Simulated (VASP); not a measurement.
# HgBr (Kuzminite): input slips in a phonon run and what they do, part 2 of 3

Aim: see how common mistakes in a phonon run show up, on HgBr (Kuzminite). The starting structure is a measured crystal structure from the Crystallography Open Database.

VASP 6.6.1.

The database entry behind the starting cell is an old determination (1926), so it need not match the best structure at ambient conditions.

### Step 2. Reference modes (continued)

Level of this step: LDA; plane waves and PAW (Hg, Br) (VASP).

OUTCAR, selected parts (step 2):

```text
ion  position               nearest neighbor table
   1  0.884  0.884  0.000-   2 2.58   3 2.58   4 3.18   4 3.18   4 3.18   4 3.18
   2  0.116  0.116  0.000-   1 2.58   4 2.58   3 3.18   3 3.18   3 3.18   3 3.18
   3  0.653  0.653  0.000-   1 2.58   2 3.18   2 3.18   2 3.18   2 3.18
   4  0.347  0.347  0.000-   2 2.58   1 3.18   1 3.18   1 3.18   1 3.18

  LATTYP: Found a body centered tetragonal cell.
 ALAT       =     4.4553973724
 C/A-ratio  =     2.5026094657

 Subroutine GETGRP returns: Found 16 space group operations
 (whereof 16 operations were pure point group operations)

The static configuration has the point symmetry D_4h.

 Found     30 irreducible k-points:

   k-points           NKPTS =     30   k-points in BZ     NKDIM =     30   number of bands    NBANDS=     25

   dimension x,y,z NGX =    48 NGY =   48 NGZ =   48
   dimension x,y,z NGXF=    96 NGYF=   96 NGZF=   96

   ENCUT  =  450.0 eV  33.07 Ry    5.75 a.u.  11.08 11.08 11.08*2*pi/ulx,y,z

   NELECT =      38.0000    total number of electrons

 k-points in reciprocal lattice and weights: Automatic mesh
   0.00000000  0.00000000  0.00000000       0.005
   0.16666667  0.00000000  0.00000000       0.037
   0.33333333  0.00000000  0.00000000       0.037
   0.50000000 -0.00000000  0.00000000       0.019
   0.16666667  0.16666667  0.00000000       0.037
   0.33333333  0.16666667  0.00000000       0.074
   0.50000000  0.16666667  0.00000000       0.074
  -0.33333333  0.16666667 -0.00000000       0.074
  -0.16666667  0.16666667  0.00000000       0.019
[...]
-0.33333333 -0.33333333  0.33333333       0.009
   0.50000000  0.50000000  0.50000000       0.005

 average (electrostatic) potential at core
       1 -41.5645       2 -41.5645       3 -70.0773       4 -70.0773

  Total        0.0066000      0.0066000     -0.0057955      0.0000000      0.0000000      0.0000000
  in kB        0.0955496      0.0955496     -0.0839034      0.0000000      0.0000000      0.0000000
  external PRESSURE =       0.0357320 kB  Pullay stress =       0.0000000 kB

  energy-cutoff  :      450.00
  volume of cell :      110.67
      direct lattice vectors                 reciprocal lattice vectors
    -2.227698686  2.227698686  5.575059819     0.000000000  0.224446871  0.089685136
     2.227698686 -2.227698686  5.575059819     0.224446871  0.000000000  0.089685136
     2.227698686  2.227698686 -5.575059819     0.224446871  0.224446871  0.000000000

 POSITION                                       TOTAL-FORCE (eV/Angst)
 -----------------------------------------------------------------------------------
      0.00000      0.00000      9.86130        -0.000000     -0.000000      0.000287
      0.00000      0.00000      1.28882        -0.000000     -0.000000     -0.000287
      0.00000      0.00000      7.28128        -0.000000     -0.000000      0.001193
      0.00000      0.00000      3.86884         0.000000      0.000000     -0.001193
 -----------------------------------------------------------------------------------
    total drift:                                0.000000     -0.000000     -0.000000

 MACROSCOPIC STATIC DIELECTRIC TENSOR (including local field effects in DFT)
 ------------------------------------------------------
           5.881746     0.000000     0.000000
           0.000000     5.881746    -0.000000
           0.000000    -0.000000    10.273546
 ------------------------------------------------------

 PIEZOELECTRIC TENSOR (including local field effects)  for field in x, y, z        (C/m^2)
          XX          YY          ZZ          XY          YZ          ZX
  --------------------------------------------------------------------------------
  x     0.00000     0.00000     0.00000     0.00000     0.00000     0.00000
  y     0.00000     0.00000     0.00000     0.00000     0.00000     0.00000
  z     0.00000     0.00000     0.00000     0.00000     0.00000     0.00000

 BORN EFFECTIVE CHARGES (including local field effects) (in |e|, cummulative output)
 ---------------------------------------------------------------------------------
 ion    1
    1     1.61204     0.00000     0.00000
    2     0.00000     1.61204     0.00000
    3     0.00000     0.00000     2.54625
 ion    2
    1     1.61204     0.00000     0.00000
    2     0.00000     1.61204     0.00000
    3     0.00000     0.00000     2.54625
 ion    3
    1    -1.61204     0.00000     0.00000
    2     0.00000    -1.61204     0.00000
    3     0.00000     0.00000    -2.54625
 ion    4
    1    -1.61204     0.00000     0.00000
    2     0.00000    -1.61204     0.00000
    3     0.00000     0.00000    -2.54625

 Eigenvectors and eigenvalues of the dynamical matrix
 ----------------------------------------------------

   1 f  =    6.259354 THz    39.328684 2PiTHz  208.789588 cm-1    25.886598 meV
             X         Y         Z           dx          dy          dz
      0.000000  0.000000  9.861304     0.000000   -0.000000    0.592222
      0.000000  0.000000  1.288815     0.000000   -0.000000   -0.592222
      0.000000  0.000000  7.281276     0.000000   -0.000000   -0.386359
      0.000000  0.000000  3.868844    -0.000000    0.000000    0.386359

   2 f  =    4.559945 THz    28.650977 2PiTHz  152.103380 cm-1    18.858407 meV
             X         Y         Z           dx          dy          dz
      0.000000  0.000000  9.861304     0.000000   -0.000000    0.377492
      0.000000  0.000000  1.288815     0.000000   -0.000000    0.377492
      0.000000  0.000000  7.281276     0.000000   -0.000000   -0.597913
      0.000000  0.000000  3.868844    -0.000000    0.000000   -0.597913

   3 f  =    3.813589 THz    23.961484 2PiTHz  127.207623 cm-1    15.771728 meV
             X         Y         Z           dx          dy          dz
      0.000000  0.000000  9.861304    -0.000000    0.000000   -0.386359
      0.000000  0.000000  1.288815    -0.000000    0.000000    0.386359
      0.000000  0.000000  7.281276    -0.000000   -0.000000   -0.592222
      0.000000  0.000000  3.868844     0.000000   -0.000000    0.592222

   4 f  =    2.889164 THz    18.153153 2PiTHz   96.372139 cm-1    11.948617 meV
             X         Y         Z           dx          dy          dz
      0.000000  0.000000  9.861304    -0.023848   -0.005605    0.000000
      0.000000  0.000000  1.288815     0.023848    0.005605    0.000000
      0.000000  0.000000  7.281276     0.687939    0.161679   -0.000000
      0.000000  0.000000  3.868844    -0.687939   -0.161679    0.000000

   5 f  =    2.889164 THz    18.153153 2PiTHz   96.372139 cm-1    11.948617 meV
             X         Y         Z           dx          dy          dz
      0.000000  0.000000  9.861304    -0.005605    0.023848   -0.000000
      0.000000  0.000000  1.288815     0.005605   -0.023848   -0.000000
      0.000000  0.000000  7.281276     0.161679   -0.687939    0.000000
      0.000000  0.000000  3.868844    -0.161679    0.687939    0.000000

   6 f  =    1.590234 THz     9.991733 2PiTHz   53.044487 cm-1     6.576675 meV
             X         Y         Z           dx          dy          dz
      0.000000  0.000000  9.861304     0.366581    0.095196    0.000000
      0.000000  0.000000  1.288815     0.366581    0.095196    0.000000
      0.000000  0.000000  7.281276    -0.577953   -0.150086    0.000000
      0.000000  0.000000  3.868844    -0.577953   -0.150086    0.000000

   7 f  =    1.590234 THz     9.991733 2PiTHz   53.044487 cm-1     6.576675 meV
             X         Y         Z           dx          dy          dz
      0.000000  0.000000  9.861304    -0.095196    0.366581   -0.000000
      0.000000  0.000000  1.288815    -0.095196    0.366581   -0.000000
      0.000000  0.000000  7.281276     0.150086   -0.577953   -0.000000
      0.000000  0.000000  3.868844     0.150086   -0.577953   -0.000000

   8 f  =    0.951792 THz     5.980285 2PiTHz   31.748363 cm-1     3.936294 meV
             X         Y         Z           dx          dy          dz
      0.000000  0.000000  9.861304    -0.641906   -0.295562    0.000000
      0.000000  0.000000  1.288815     0.641906    0.295562    0.000000
      0.000000  0.000000  7.281276    -0.022252   -0.010246    0.000000
      0.000000  0.000000  3.868844     0.022252    0.010246    0.000000

   9 f  =    0.951792 THz     5.980285 2PiTHz   31.748363 cm-1     3.936294 meV
             X         Y         Z           dx          dy          dz
      0.000000  0.000000  9.861304    -0.295562    0.641906   -0.000000
      0.000000  0.000000  1.288815     0.295562   -0.641906   -0.000000
      0.000000  0.000000  7.281276    -0.010246    0.022252   -0.000000
      0.000000  0.000000  3.868844     0.010246   -0.022252   -0.000000

  10 f/i=    0.000664 THz     0.004171 2PiTHz    0.022142 cm-1     0.002745 meV
             X         Y         Z           dx          dy          dz
      0.000000  0.000000  9.861304    -0.000000    0.000000    0.597913
      0.000000  0.000000  1.288815    -0.000000    0.000000    0.597913
      0.000000  0.000000  7.281276    -0.000000    0.000000    0.377492
      0.000000  0.000000  3.868844    -0.000000    0.000000    0.377492

  11 f/i=    0.003554 THz     0.022330 2PiTHz    0.118547 cm-1     0.014698 meV
             X         Y         Z           dx          dy          dz
      0.000000  0.000000  9.861304    -0.553163   -0.224870    0.000000
      0.000000  0.000000  1.288815    -0.553163   -0.224870    0.000000
      0.000000  0.000000  7.281276    -0.350857   -0.142630    0.000000
      0.000000  0.000000  3.868844    -0.350857   -0.142630    0.000000

  12 f/i=    0.003554 THz     0.022330 2PiTHz    0.118547 cm-1     0.014698 meV
             X         Y         Z           dx          dy          dz
      0.000000  0.000000  9.861304    -0.224870    0.553163   -0.000000
      0.000000  0.000000  1.288815    -0.224870    0.553163   -0.000000
      0.000000  0.000000  7.281276    -0.142630    0.350857   -0.000000
      0.000000  0.000000  3.868844    -0.142630    0.350857   -0.000000

 MACROSCOPIC STATIC DIELECTRIC TENSOR IONIC CONTRIBUTION
 ------------------------------------------------------
          14.342445     0.000000     0.000000
           0.000000    14.342445    -0.000000
           0.000000    -0.000000     4.360557
 ------------------------------------------------------

 ELASTIC MODULI CONTR FROM IONIC RELAXATION (kBar)
 Direction    XX          YY          ZZ          XY          YZ          ZX
 --------------------------------------------------------------------------------
 XX         -15.3013    -15.3013    -58.1740      0.0000     -0.0000     -0.0000
 YY         -15.3013    -15.3013    -58.1740      0.0000     -0.0000     -0.0000
 ZZ         -58.1740    -58.1740  -1053.4657      0.0000     -0.0000     -0.0000
 XY           0.0000      0.0000      0.0000      0.0000      0.0000      0.0000
 YZ          -0.0000     -0.0000     -0.0000      0.0000    -12.8109     -0.0000
 ZX          -0.0000     -0.0000     -0.0000      0.0000     -0.0000     -1.6697
 --------------------------------------------------------------------------------

 PIEZOELECTRIC TENSOR IONIC CONTR  for field in x, y, z        (C/m^2)
          XX          YY          ZZ          XY          YZ          ZX
  --------------------------------------------------------------------------------
  x    -0.00000    -0.00000    -0.00000     0.00000    -0.00000     0.00000
  y     0.00000     0.00000     0.00000     0.00000    -0.00000     0.00000
  z    -0.00000    -0.00000    -0.00000     0.00000    -0.00000    -0.00000
```

Energies printed during the response cycles are not total energies of the cell.

Reference: the zone-centre modes are A1g (2) 208.8, A2u 152.1, A1g (1) 127.2, Eg (2) 96.4, Eu 53.0, Eg (1) 31.7 cm⁻¹.

### Step 3. Modes with finite displacements, else as the reference

Against step 2 the input has IBRION = 6, NFREE = 2, POTIM = 0.015 and no LEPSILON (also changed: NSW).

INCAR

```
SYSTEM = HgBr
PREC = Accurate
ENCUT = 450
EDIFF = 1E-08
NELM = 100
ISMEAR = 0
SIGMA = 0.03
LREAL = .FALSE.
ALGO = Normal
GGA = CA
NBANDS = 25
LORBIT = 11
LWAVE = .FALSE.
LCHARG = .FALSE.
KPAR = 4
IBRION = 6
NFREE = 2
POTIM = 0.015
NSW = 1
ISIF = 2
```

POSCAR

```
HgBr
1.0
   -2.2276986862      2.2276986862      5.5750598188
    2.2276986862     -2.2276986862      5.5750598188
    2.2276986862      2.2276986862     -5.5750598188
Hg Br
2 2
Direct
    0.8844124121      0.8844124121      0.0000000000
    0.1155875879      0.1155875879      0.0000000000
    0.6530222009      0.6530222009      0.0000000000
    0.3469777991      0.3469777991      0.0000000000
```

KPOINTS

```
Automatic mesh
0
Gamma
6 6 6
0 0 0
```

PAW data sets: Hg and Br (LDA family, release 64).

The run is started by

```bash
mpirun -np 4 vasp_std
```

The program printed:

```text
[... set-up lines as in an earlier step ...]
 entering main loop
       N       E                     dE             d eps       ncg     rms          rms(c)
[... 16 cycles as in an earlier step ...]
   1 F= -.76839819E+01 E0= -.76839819E+01  d E =-.340420E-12
[... from here on, the cycles between the ionic steps are left out ...]
   2 F= -.76839061E+01 E0= -.76839061E+01  d E =-.456867E-12
   3 F= -.76839061E+01 E0= -.76839061E+01  d E =-.449828E-12
   4 F= -.76822334E+01 E0= -.76822334E+01  d E =-.364623E-16
   5 F= -.76822439E+01 E0= -.76822439E+01  d E =-.170092E-21
   6 F= -.76837956E+01 E0= -.76837956E+01  d E =-.466032E-12
   7 F= -.76837956E+01 E0= -.76837956E+01  d E =-.458318E-12
   8 F= -.76833105E+01 E0= -.76833105E+01  d E =-.175585E-14
   9 F= -.76833010E+01 E0= -.76833010E+01  d E =-.153194E-22
 Finite differences progress:
  Degree of freedom:   4/  4
  Displacement:        2/  2
  Total:               8/  8
```

Wall time 3.6 min (4 MPI ranks of Intel Xeon Platinum 8488C (Sapphire Rapids), shared host); peak memory 1.9 GiB.

OUTCAR, selected parts (step 3):

```text
  Total       -0.0203734     -0.0203734     -0.1745511      0.0000000      0.0000000      0.0000000
  in kB       -0.2949527     -0.2949527     -2.5270327      0.0000000      0.0000000      0.0000000
  external PRESSURE =      -1.0389794 kB  Pullay stress =       0.0000000 kB

 POSITION                                       TOTAL-FORCE (eV/Angst)
 -----------------------------------------------------------------------------------
      0.00000      0.00000      9.86130         0.000000      0.000000     -0.077101
      0.00000      0.00000      1.28882         0.000000      0.000000      0.007231
      0.00000      0.00000      7.26628        -0.000000     -0.000000      0.088473
      0.00000      0.00000      3.86884         0.000000      0.000000     -0.018602
 -----------------------------------------------------------------------------------
    total drift:                                0.000000      0.000000     -0.000066

  FREE ENERGIE OF THE ION-ELECTRON SYSTEM (eV)
  ---------------------------------------------------
  free  energy   TOTEN  =        -7.6833009540 eV

  energy  without entropy=       -7.6833009540  energy(sigma->0) =       -7.68330095

[... 2 parts as in an earlier step ...]

[... 1 further part left out ...]
[key lines of the parts left out:]
E-fermi :   1.1974
```

The last energy, forces and stress in OUTCAR belong to the last displaced cell, not to that of POSCAR.

With finite displacements, else as the reference the modes are at the top A1g (2) 208.9, A2u 152.1 cm⁻¹, at the bottom Eu 53.0, Eg (1) 31.9 cm⁻¹, with 2 more of the listed ones between; the largest shift is +0.2 cm⁻¹, in Eg (1), from the reference.

### Step 4. Modes with a loose electronic threshold

A slip made on purpose: a loose electronic threshold. Against step 2 the input has EDIFF = 1E-04, IBRION = 6, NFREE = 2, POTIM = 0.015 and no LEPSILON (also changed: NELM and NSW).

INCAR, as its differences from that of step 3:

```diff
@@ -3,4 +3,4 @@
 ENCUT = 450
-EDIFF = 1E-08
-NELM = 100
+EDIFF = 1E-04
+NELM = 60
 ISMEAR = 0
```

POSCAR is that of step 3.

KPOINTS is that of step 3.

The run is started by

```bash
mpirun -np 4 vasp_std
```

The program printed:

```text
[... set-up lines as in an earlier step ...]
 entering main loop
       N       E                     dE             d eps       ncg     rms          rms(c)
[... 9 cycles as in an earlier step ...]
DAV:  10    -0.768399482631E+01    0.71047E-04   -0.77420E-04  1703   0.216E-01
   1 F= -.76839948E+01 E0= -.76839948E+01  d E =-.228861E-12
[... from here on, the cycles between the ionic steps are left out ...]
   2 F= -.76839132E+01 E0= -.76839132E+01  d E =-.370809E-12
   3 F= -.76839142E+01 E0= -.76839142E+01  d E =-.428388E-12
   4 F= -.76822084E+01 E0= -.76822084E+01  d E =-.407838E-16
   5 F= -.76822555E+01 E0= -.76822555E+01  d E =-.108006E-21
   6 F= -.76838132E+01 E0= -.76838132E+01  d E =-.542614E-12
   7 F= -.76838082E+01 E0= -.76838082E+01  d E =-.371655E-12
   8 F= -.76834050E+01 E0= -.76834050E+01  d E =-.162522E-14
   9 F= -.76833460E+01 E0= -.76833460E+01  d E =-.181860E-22
 Finite differences progress:
  Degree of freedom:   4/  4
  Displacement:        2/  2
  Total:               8/  8
```

Elapsed: 1.7 min, on 4 MPI ranks; peak memory 2 GiB.

OUTCAR, selected parts (step 4):

```text
  Total       -0.0143954     -0.0143954     -0.1667156      0.0000000      0.0000000      0.0000000
  in kB       -0.2084065     -0.2084065     -2.4135944      0.0000000      0.0000000      0.0000000
  external PRESSURE =      -0.9434691 kB  Pullay stress =       0.0000000 kB

 POSITION                                       TOTAL-FORCE (eV/Angst)
 -----------------------------------------------------------------------------------
      0.00000      0.00000      9.86130        -0.000000     -0.000000     -0.078332
      0.00000      0.00000      1.28882        -0.000000     -0.000000      0.006834
      0.00000      0.00000      7.26628         0.000000      0.000000      0.090658
      0.00000      0.00000      3.86884         0.000000      0.000000     -0.019161
 -----------------------------------------------------------------------------------
    total drift:                               -0.003708     -0.000004      0.000107

  FREE ENERGIE OF THE ION-ELECTRON SYSTEM (eV)
  ---------------------------------------------------
  free  energy   TOTEN  =        -7.6833460365 eV

  energy  without entropy=       -7.6833460365  energy(sigma->0) =       -7.68334604

[... 2 parts as in an earlier step ...]

[... 1 further part left out ...]
[key lines of the parts left out:]
E-fermi :   1.1973
```

With a loose electronic threshold the modes are at the top A1g (2) 208.6, A2u 153.2 cm⁻¹, at the bottom Eu 53.5, Eg (1) 31.2 cm⁻¹, with 2 more of the listed ones between; the largest shift is +1.1 cm⁻¹, in A2u, from finite displacements, else as the reference.

### Step 5. Modes with a displacement typed far too large

A slip made on purpose: a displacement typed far too large. Against step 2 the input has IBRION = 6, NFREE = 2, POTIM = 0.25 and no LEPSILON (also changed: NELM and NSW).

INCAR, as its differences from that of step 4:

```diff
@@ -3,3 +3,3 @@
 ENCUT = 450
-EDIFF = 1E-04
+EDIFF = 1E-08
 NELM = 60
@@ -17,3 +17,3 @@
 NFREE = 2
-POTIM = 0.015
+POTIM = 0.25
 NSW = 1
```

POSCAR is that of step 4.

KPOINTS is that of step 4.

The run is started by

```bash
mpirun -np 4 vasp_std
```

The program printed:

```text
[... set-up lines as in an earlier step ...]
 entering main loop
       N       E                     dE             d eps       ncg     rms          rms(c)
[... 16 cycles as in an earlier step ...]
   1 F= -.76839819E+01 E0= -.76839819E+01  d E =-.340420E-12
[... from here on, the cycles between the ionic steps are left out ...]
   2 F= -.76839061E+01 E0= -.76839061E+01  d E =-.456867E-12
   3 F= -.76839061E+01 E0= -.76839061E+01  d E =-.449828E-12
   4 F= -.76822334E+01 E0= -.76822334E+01  d E =-.364623E-16
   5 F= -.76822439E+01 E0= -.76822439E+01  d E =-.170092E-21
   6 F= -.76837956E+01 E0= -.76837956E+01  d E =-.466032E-12
   7 F= -.76837956E+01 E0= -.76837956E+01  d E =-.458318E-12
   8 F= -.76833105E+01 E0= -.76833105E+01  d E =-.175585E-14
   9 F= -.76833010E+01 E0= -.76833010E+01  d E =-.153194E-22
 Finite differences progress:
  Degree of freedom:   4/  4
  Displacement:        2/  2
  Total:               8/  8
```

Wall time 3.9 min (4 MPI ranks); peak memory 2 GiB; 15 min of CPU time.

Parts of OUTCAR (step 5):

```text
[... 6 parts as in an earlier step ...]

[... 1 further part left out ...]
[key lines of the parts left out:]
E-fermi :   1.1974
```

With a displacement typed far too large the modes are at the top A1g (2) 208.9, A2u 152.1 cm⁻¹, at the bottom Eu 53.0, Eg (1) 31.9 cm⁻¹, with 2 more of the listed ones between, as with finite displacements, else as the reference.

[end of part 2 of 3]

[Lines on the potential files, build, host, timing and source positions are cut from VASP's logs without a mark.]

[Logs are printed without paths, hosts, clocks, repeated set-up lines and the standing remarks that a program may print on its own settings, such as how far it seeks lower states.]

[Hosts, paths, dates, database ids (printed as entryN), source tags and the programs' standing remarks are cut or masked in the printed files.]
